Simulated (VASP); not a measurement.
# BaMn2P2: how cutoff and mesh change the moments, part 2 of 2

How far do the magnetic moments of BaMn2P2 depend on cutoff and mesh? The starting structure is a measured crystal structure from the Crystallography Open Database. The reference starts from antiferromagnetic moments, in one pattern that fits into this cell.

VASP 6.6.1.

Results so far: reference 3.37 μB on Mn; a 3×3×3 mesh 3.34 μB on Mn.

**4. Run with an 8×8×8 mesh**

Level of this step: PBEsol, spin-polarised from an antiferromagnetic start; plane waves and PAW (Ba_sv, Mn_pv, P) (VASP).

Against step 2 the input has an 8×8×8 mesh.

File INCAR:

```
SYSTEM = BaMn2P2
PREC = Accurate
ENCUT = 400
EDIFF = 1E-07
NELM = 200
ISMEAR = 0
SIGMA = 0.03
LREAL = .FALSE.
ALGO = Normal
GGA = PS
NBANDS = 31
ISPIN = 2
MAGMOM = 0 4.8 -4.8 0 0
LASPH = .TRUE.
LMAXMIX = 4
LORBIT = 11
LWAVE = .FALSE.
LCHARG = .FALSE.
KPAR = 8
```

File POSCAR:

```
BaMn2P2
1.0
   -4.0370000000      0.0000000000      0.0000000000
    0.0000000000      4.0370000000      0.0000000000
    2.0185000000     -2.0185000000     -6.5305000000
Ba Mn P
1 2 2
Direct
    0.0000000000      0.0000000000      0.0000000000
    0.2500000000      0.7500000000      0.5000000000
    0.7500000000      0.2500000000      0.5000000000
    0.3570000000      0.3570000000      0.7140000000
    0.6430000000      0.6430000000      0.2860000000
```

File KPOINTS:

```
Automatic mesh
0
Gamma
8 8 8
0 0 0
```

The projector-augmented-wave data sets are Ba_sv, Mn_pv and P (PBE family, release 64).

The run is started by

```sh
$ mpirun -np 8 vasp_std
```

The log of the run:

```text
[banner, memory and clock lines left out]
running    8 mpi-ranks, on    1 nodes
[...]
[... a notice as in an earlier step ...]

 [... a notice as in an earlier step ...]

 LDA part: xc-table for (Slater+PW92), standard interpolation
 POSCAR, INCAR and KPOINTS ok, starting setup
[...]
entering main loop
       N       E                     dE             d eps       ncg     rms          rms(c)
DAV:   1     0.388979510986E+03    0.38898E+03   -0.21182E+04  8068   0.125E+03
DAV:   2    -0.108778076765E+02   -0.39986E+03   -0.38261E+03  8010   0.365E+02
DAV:   3    -0.396228455182E+02   -0.28745E+02   -0.27812E+02  9503   0.102E+02
DAV:   4    -0.405525358386E+02   -0.92969E+00   -0.92311E+00  9878   0.167E+01
[...]
DAV:  16    -0.365670715619E+02   -0.14595E-05   -0.15454E-05 10443   0.266E-02    0.506E-03
DAV:  17    -0.365670713735E+02    0.18838E-06   -0.14074E-06  7909   0.752E-03    0.339E-03
DAV:  18    -0.365670713489E+02    0.24656E-07   -0.26035E-07  7505   0.337E-03
   1 F= -.36567071E+02 E0= -.36567047E+02  d E =-.494202E-04  mag=    -0.0000
```

Elapsed: 42 s, on 8 MPI ranks of Intel Xeon Platinum 8559C (Emerald Rapids), shared host; peak memory 3 GiB; 5.5 min of CPU time.

From OUTCAR (step 4):

```text
  Total       -4.9076680     -4.9076680     -4.5424351      0.0000000      0.0000000     -0.0000000
  in kB      -73.8791396    -73.8791396    -68.3809898      0.0000000      0.0000000     -0.0000000
  external PRESSURE =     -72.0464230 kB  Pullay stress =       0.0000000 kB

 POSITION                                       TOTAL-FORCE (eV/Angst)
 -----------------------------------------------------------------------------------
      0.00000      0.00000      0.00000         0.000000     -0.000000      0.000000
      0.00000      2.01850     -3.26525         0.000000      0.000000      0.000000
     -2.01850      0.00000     -3.26525        -0.000000     -0.000000      0.000000
      0.00000      0.00000     -4.66278        -0.000000      0.000000      0.989590
     -2.01850      2.01850     -1.86772         0.000000     -0.000000     -0.989590
 -----------------------------------------------------------------------------------
    total drift:                               -0.000000      0.000000     -0.000000

  FREE ENERGIE OF THE ION-ELECTRON SYSTEM (eV)
  ---------------------------------------------------
  free  energy   TOTEN  =       -36.5670713489 eV

  energy  without entropy=      -36.5670219287  energy(sigma->0) =      -36.56704664

 magnetization (x)
# of ion       s       p       d       tot
------------------------------------------
    1        0.000   0.000   0.000   0.000
    2        0.038   0.051   3.279   3.368
    3       -0.038  -0.051  -3.279  -3.368
    4        0.000   0.000   0.000   0.000
    5        0.000   0.000   0.000   0.000
--------------------------------------------------
tot          0.000   0.000   0.000   0.000

[... 1 part as in an earlier step ...]

[... 2 further parts left out ...]
[key lines of the parts left out:]
E-fermi :   5.4459
```

An 8×8×8 mesh: the moments inside the Mn spheres have a mean size of 3.37 μB, and the cell carries 0.00 μB, with a gap of 0.05 eV on the mesh.

**5. Run with a cutoff of 550 eV**

Against step 2 the input has ENCUT = 550.

INCAR: that of step 4 with these lines changed.

```diff
@@ -2,3 +2,3 @@
 PREC = Accurate
-ENCUT = 400
+ENCUT = 550
 EDIFF = 1E-07
```

POSCAR is that of step 4.

File KPOINTS:

```
Automatic mesh
0
Gamma
6 6 6
0 0 0
```

The run is started by

```sh
$ mpirun -np 8 vasp_std
```

The log of the run:

```text
[... set-up lines as in an earlier step ...]
 entering main loop
       N       E                     dE             d eps       ncg     rms          rms(c)
DAV:   1     0.464375847577E+03    0.46438E+03   -0.24768E+04  3824   0.158E+03
DAV:   2    -0.444150693134E+01   -0.46882E+03   -0.44923E+03  3997   0.426E+02
DAV:   3    -0.394106966465E+02   -0.34969E+02   -0.33745E+02  4820   0.118E+02
DAV:   4    -0.405451854702E+02   -0.11345E+01   -0.11234E+01  5026   0.189E+01
[...]
DAV:  16    -0.365643711329E+02   -0.11877E-05   -0.17011E-05  5257   0.290E-02    0.513E-03
DAV:  17    -0.365643709959E+02    0.13703E-06   -0.14786E-06  4150   0.783E-03    0.356E-03
DAV:  18    -0.365643709463E+02    0.49602E-07   -0.32625E-07  3892   0.363E-03
   1 F= -.36564371E+02 E0= -.36564323E+02  d E =-.952085E-04  mag=    -0.0000
```

The job ended after 30 s (8 MPI ranks; peak memory 3.1 GiB; 3.8 min of CPU time).

Parts of OUTCAR (step 5):

```text
  Total       -4.6797195     -4.6797195     -4.3167344      0.0000000      0.0000000      0.0000000
  in kB      -70.4476445    -70.4476445    -64.9833328      0.0000000      0.0000000      0.0000000
  external PRESSURE =     -68.6262072 kB  Pullay stress =       0.0000000 kB

 POSITION                                       TOTAL-FORCE (eV/Angst)
 -----------------------------------------------------------------------------------
      0.00000      0.00000      0.00000        -0.000000      0.000000      0.000000
      0.00000      2.01850     -3.26525        -0.000000     -0.000000     -0.000000
     -2.01850      0.00000     -3.26525         0.000000      0.000000      0.000000
      0.00000      0.00000     -4.66278        -0.000000      0.000000      0.987978
     -2.01850      2.01850     -1.86772         0.000000     -0.000000     -0.987978
 -----------------------------------------------------------------------------------
    total drift:                                0.000000      0.000000     -0.000000

  FREE ENERGIE OF THE ION-ELECTRON SYSTEM (eV)
  ---------------------------------------------------
  free  energy   TOTEN  =       -36.5643709463 eV

  energy  without entropy=      -36.5642757378  energy(sigma->0) =      -36.56432334

[... 2 parts as in an earlier step ...]

[... 2 further parts left out ...]
[key lines of the parts left out:]
E-fermi :   5.4487
```

A cutoff of 550 eV: the moments inside the Mn spheres have a mean size of 3.37 μB, and the cell carries 0.00 μB, with a gap of 0.06 eV on the mesh.

**6. Comparison**

| run | mean size of the moment on Mn (μB) | cell (μB) | gap on the mesh (eV) | core minutes |
| --- | --- | --- | --- | --- |
| reference | 3.37 | 0.0 | 0.06 | 2.43 |
| a 3×3×3 mesh | 3.34 | 0.0 | 0.07 | 1.25 |
| an 8×8×8 mesh | 3.37 | 0.0 | 0.05 | 5.6 |
| a cutoff of 550 eV | 3.37 | 0.0 | 0.06 | 4.0 |

Core minutes are wall time times ranks of the run shown, on a shared host.

**7. What came out**

| Quantity | Value |
| --- | --- |
| mean size of the moment on Mn, reference | 3.37 μB |
| mean size of the moment on Mn, a 3×3×3 mesh | 3.34 μB |
| mean size of the moment on Mn, an 8×8×8 mesh | 3.37 μB |
| mean size of the moment on Mn, a cutoff of 550 eV | 3.37 μB |

In words: The Mn moment is 3.37 μB in the reference and moves most with a 3×3×3 mesh, by -0.031 μB. On finer settings it changes by +0.001 μB with an 8×8×8 mesh and +0.000 μB with a cutoff of 550 eV. The functional and the magnetic order aren't tested here. Further runs on this material are not shown.

[Lines on the potential files, build, host, timing and source positions are cut from VASP's logs without a mark.]

[Logs are printed without paths, hosts, clocks, repeated set-up lines and the standing remarks that a program may print on its own settings, such as how far it seeks lower states.]

[Hosts, paths, dates, database ids (printed as entryN), source tags and the programs' standing remarks are cut or masked in the printed files.]
